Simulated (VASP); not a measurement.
# CrPbO3 (Pm-3m) in VASP: a series of runs, part 2 of 3

VASP 6.6.1. The steps go on from the part before.

## (3) Single point, PBEsol+U, collinear spin, ferromagnetic start

File INCAR:

```
SYSTEM = CrPbO3
  ALGO = Normal
  EDIFF = 1E-6
  ENCUT = 600
  GGA = PS
  GGA_COMPAT = .FALSE.
  ISIF = 2
  ISMEAR = -1
  ISPIN = 2
  LASPH = .TRUE.
  LCHARG = .FALSE.
  LDAU = .TRUE.
  LDAUJ = 0 0 0
  LDAUL = 2 -1 -1
  LDAUPRINT = 1
  LDAUTYPE = 2
  LDAUU = 3 0 0
  LMAXMIX = 4
  LORBIT = 11
  LREAL = .FALSE.
  LWAVE = .FALSE.
  MAGMOM = 2.1 0 0 0 0
  NBANDS = 34
  NELM = 200
  PREC = Accurate
  SIGMA = 0.1
```

File KPOINTS:

```
k-points
0
G
  6 6 6
  0 0 0
```

File POSCAR:

```
CrPbO3
1.0
    3.9170570000      0.0000000000      0.0000000000
    0.0000000000      3.9170570000      0.0000000000
    0.0000000000      0.0000000000      3.9170570000
Cr Pb O
1 1 3
Direct
    0.0000000000      0.0000000000      0.0000000000
    0.5000000000      0.5000000000      0.5000000000
    0.0000000000      0.0000000000      0.5000000000
    0.0000000000      0.5000000000      0.0000000000
    0.5000000000      0.0000000000      0.0000000000
```

Potentials or basis: VASP PAW PBE potentials, release 64 (Cr_pv, Pb_d, O).

Started as:

```sh
cat potpaw_PBE.64/Cr_pv/POTCAR potpaw_PBE.64/Pb_d/POTCAR potpaw_PBE.64/O/POTCAR > POTCAR
mpirun -np 1 vasp_std > vasp.out
```

OUTCAR:

```text
SYSTEM = CrPbO3
   EDIFF = 1E-6
   ENCUT = 600
   GGA = PS
   ISIF = 2
   ISMEAR = -1
   ISPIN = 2
   LASPH = .TRUE.
   LORBIT = 11
   LREAL = .FALSE.
   NELM = 200
   PREC = Accurate

 ion  position               nearest neighbor table
   1  0.000  0.000  0.000-   3 1.96   4 1.96   5 1.96   3 1.96   4 1.96   5 1.96   2 3.39   2 3.39
                             2 3.39   2 3.39   2 3.39   2 3.39   2 3.39   2 3.39
   2  0.500  0.500  0.500-   3 2.77   4 2.77   5 2.77   4 2.77   5 2.77   3 2.77   5 2.77   5 2.77
                             3 2.77   4 2.77   4 2.77   3 2.77   1 3.39   1 3.39   1 3.39   1 3.39
   3  0.000  0.000  0.500-   1 1.96   1 1.96   2 2.77   2 2.77   2 2.77   2 2.77
   4  0.000  0.500  0.000-   1 1.96   1 1.96   2 2.77   2 2.77   2 2.77   2 2.77
   5  0.500  0.000  0.000-   1 1.96   1 1.96   2 2.77   2 2.77   2 2.77   2 2.77

  LATTYP: Found a simple cubic cell.
 ALAT       =     3.9170570000

  Lattice vectors:

 A1 = (   3.9170570000,   0.0000000000,   0.0000000000)
 A2 = (   0.0000000000,   3.9170570000,   0.0000000000)
 A3 = (   0.0000000000,   0.0000000000,   3.9170570000)

Analysis of symmetry for initial positions (statically):
=====================================================================
 Subroutine PRICEL returns:
 Original cell was already a primitive cell.

 Routine SETGRP: Setting up the symmetry group for a
 simple cubic supercell.

 Subroutine GETGRP returns: Found 48 space group operations
 (whereof 48 operations were pure point group operations)
 out of a pool of 48 trial point group operations.

The static configuration has the point symmetry O_h .

Analysis of symmetry for dynamics (positions and initial velocities):
=====================================================================
 Subroutine PRICEL returns:
 Original cell was already a primitive cell.

 Routine SETGRP: Setting up the symmetry group for a
 simple cubic supercell.

 Subroutine GETGRP returns: Found 48 space group operations
 (whereof 48 operations were pure point group operations)
[... 206 lines left out ...]
 fundamental gap:      0.0264577356
 Fermi energy:         6.1110046627

 spin component 1

 k-point     1 :       0.0000    0.0000    0.0000
  band No.  band energies     occupation
      1     -38.2554      1.00000
      2     -38.2554      1.00000
      3     -38.2554      1.00000
      4     -12.1445      1.00000
      5     -10.7078      1.00000
      6     -10.7078      1.00000
[... 729 lines left out ...]
     33      16.8619      0.00000
     34      21.0699      0.00000
 Fermi energy:         6.1110046627

 spin component 2

 k-point     1 :       0.0000    0.0000    0.0000
  band No.  band energies     occupation
      1     -35.7603      1.00000
      2     -35.7603      1.00000
      3     -35.7603      1.00000
      4     -12.2760      1.00000
      5     -10.8523      1.00000
      6     -10.8523      1.00000
[... 729 lines left out ...]
     33      17.1549      0.00000
     34      21.3512      0.00000

------------------------ aborting loop because EDIFF is reached ----------------------------------------

  FORCE on cell =-STRESS in cart. coord.  units (eV):
  Direction    XX          YY          ZZ          XY          YZ          ZX
  --------------------------------------------------------------------------------------
  -------------------------------------------------------------------------------------
  Total       -3.1670211     -3.1670211     -3.1670211      0.0000000      0.0000000     -0.0000000
  in kB      -84.4270979    -84.4270979    -84.4270979      0.0000000      0.0000000     -0.0000000
  external PRESSURE =     -84.4270979 kB  Pullay stress =       0.0000000 kB

 VOLUME and BASIS-vectors are now :
 -----------------------------------------------------------------------------
  energy-cutoff  :      600.00
  volume of cell :       60.10
      direct lattice vectors                 reciprocal lattice vectors
     3.917057000  0.000000000  0.000000000     0.255293706  0.000000000  0.000000000
     0.000000000  3.917057000  0.000000000     0.000000000  0.255293706  0.000000000
     0.000000000  0.000000000  3.917057000     0.000000000  0.000000000  0.255293706

 POSITION                                       TOTAL-FORCE (eV/Angst)
 -----------------------------------------------------------------------------------
      0.00000      0.00000      0.00000         0.000000      0.000000      0.000000
      1.95853      1.95853      1.95853         0.000000      0.000000      0.000000
      0.00000      0.00000      1.95853         0.000000      0.000000      0.000000
      0.00000      1.95853      0.00000         0.000000      0.000000      0.000000
      1.95853      0.00000      0.00000         0.000000      0.000000      0.000000
 -----------------------------------------------------------------------------------
    total drift:                                0.000000      0.000000     -0.000000

  FREE ENERGIE OF THE ION-ELECTRON SYSTEM (eV)
  ---------------------------------------------------
  free  energy   TOTEN  =       -35.1190611996 eV

  energy  without entropy=      -35.0444116835  energy(sigma->0) =      -35.08173644

 total charge

# of ion       s       p       d       tot
------------------------------------------
    1        0.319   6.395   3.941  10.655
    2        1.478   0.369   9.862  11.709
    3        1.562   3.394   0.000   4.956
    4        1.562   3.394   0.000   4.956
    5        1.562   3.394   0.000   4.956
--------------------------------------------------
tot          6.483  16.945  13.803  37.231

 magnetization (x)

# of ion       s       p       d       tot
------------------------------------------
    1        0.010   0.017   2.366   2.392
    2       -0.055   0.016  -0.002  -0.041
    3       -0.003  -0.125   0.000  -0.128
    4       -0.003  -0.125   0.000  -0.128
    5       -0.003  -0.125   0.000  -0.128
--------------------------------------------------
tot         -0.056  -0.342   2.364   1.966
```

Run time: 52 s. Hardware: 1 thread of AMD EPYC 9R45 (Zen 5), shared host; peak memory 0.22 GiB.

What came out:

| Item | Value |
| --- | --- |
| Free energy | -35.1191 eV |
| Pressure | -8.4 GPa |
| Band gap on the k mesh | zero (filled and empty bands overlap) |
| Net moment | 2.01 μB per cell |
| Site moments | Cr +2.39; Pb -0.04; O -0.13 μB |
| Valence electrons inside the program's atomic spheres | Cr 10.65; Pb 11.71; O 4.96 |

Eigenvalues of the final occupation matrices:
```tsv
site	spin	trace	eigenvalues
site 1 d	1	3.17	0.35 0.35 0.83 0.83 0.83
site 1 d	2	0.80	0.09 0.09 0.09 0.27 0.27
```

Caveat: the cell stands under tension; the PAW data sets were made with another functional, which shifts forces and pressure a little; spin-orbit coupling is left out, which moves the levels of the heavy elements; a cell with one magnetic atom can't hold antiferromagnetic order, which such compounds often take.

## (4) Single point, PBEsol+U, collinear spin, ferromagnetic start

File INCAR:

```
SYSTEM = CrPbO3
PREC = Accurate
ENCUT = 600
EDIFF = 1E-6
ISMEAR = -1
SIGMA = 0.1
LREAL = .False.
LASPH = .True.
NELM = 200
ALGO = Normal
ISIF = 2
LWAVE = .False.
LCHARG = .True.
ISPIN = 2
MAGMOM = 2.1 0 0 0 0
LORBIT = 11
LMAXMIX = 4
LDAU = .True.
LDAUTYPE = 2
LDAUL = 2 -1 -1
LDAUU = 4.5 0 0
LDAUJ = 0 0 0
LDAUPRINT = 1
GGA = PS
LELF = .True.
LVHAR = .True.
NBANDS = 34
GGA_COMPAT = .False.
```

File KPOINTS:

```
Automatic mesh
0
Gamma
  6 6 6
  0 0 0
```

POSCAR is that of step 3.

Started as:

```sh
cat potpaw_PBE.64/Cr_pv/POTCAR potpaw_PBE.64/Pb_d/POTCAR potpaw_PBE.64/O/POTCAR > POTCAR
mpirun -np 1 vasp_std > vasp.out
```

It took 52 s on 1 thread of AMD EPYC 9R45 (Zen 5), shared host; peak memory 0.22 GiB.

It converged, with:

| Item | Value |
| --- | --- |
| Free energy | -34.0401 eV |
| Pressure | -6.0 GPa |
| Band gap on the k mesh | zero (filled and empty bands overlap) |
| Net moment | 2.03 μB per cell |
| Site moments | Cr +2.59; Pb -0.06; O -0.17 μB |
| Valence electrons inside the program's atomic spheres | Cr 10.66; Pb 11.70; O 4.96 |

Levels at points of the mesh, in eV from the Fermi level:
Spin up:
| k point | band 19 | band 20 | band 21 | band 22 | band 23 | band 24 | band 25 | band 26 | band 27 | band 28 |
| --- | --- | --- | --- | --- | --- | --- | --- | --- | --- | --- |
| (0.00, 0.00, 0.00) | -1.26 | -1.26 | -1.26 | -0.92 | -0.92 | -0.92 | 1.69 | 1.69 | 5.25 | 7.80 |
| (0.50, 0.00, 0.00) | -1.51 | -0.81 | -0.81 | -0.13 | -0.13 | 0.25 | 1.69 | 2.81 | 3.91 | 5.26 |
| (0.50, 0.50, 0.00) | -2.79 | -2.57 | -0.06 | 0.13 | 0.13 | 0.83 | 2.56 | 5.12 | 5.26 | 5.31 |
| (0.50, 0.50, 0.50) | -0.59 | -0.59 | -0.59 | -0.10 | -0.10 | -0.10 | 5.26 | 5.66 | 5.66 | 6.96 |
Spin down:
```csv
k point,band 19,band 20,band 21,band 22,band 23,band 24
"(0.00, 0.00, 0.00)",-1.18,-1.18,-1.18,3.41,3.41,3.41
"(0.50, 0.00, 0.00)",-1.09,-1.09,0.02,2.88,3.42,3.71
"(0.50, 0.50, 0.00)",-2.35,-1.14,-0.38,4.41,4.68,4.68
"(0.50, 0.50, 0.50)",-0.43,-0.43,-0.43,5.02,5.02,5.02
```

Eigenvalues of the final occupation matrices:
```
    site  spin  trace               eigenvalues
site 1 d     1   3.27  0.33 0.33 0.87 0.87 0.87
site 1 d     2   0.71  0.07 0.07 0.07 0.25 0.25
```

Caveat: the cell stands under tension; the PAW data sets were made with another functional, which shifts forces and pressure a little; spin-orbit coupling is left out, which moves the levels of the heavy elements; a cell with one magnetic atom can't hold antiferromagnetic order, which such compounds often take. The state reached can hang on the start; a lower one may exist.

(Continued in part 3 of 3.)

The gap in the log of VASP goes by the Fermi energy; the results here count the filled bands.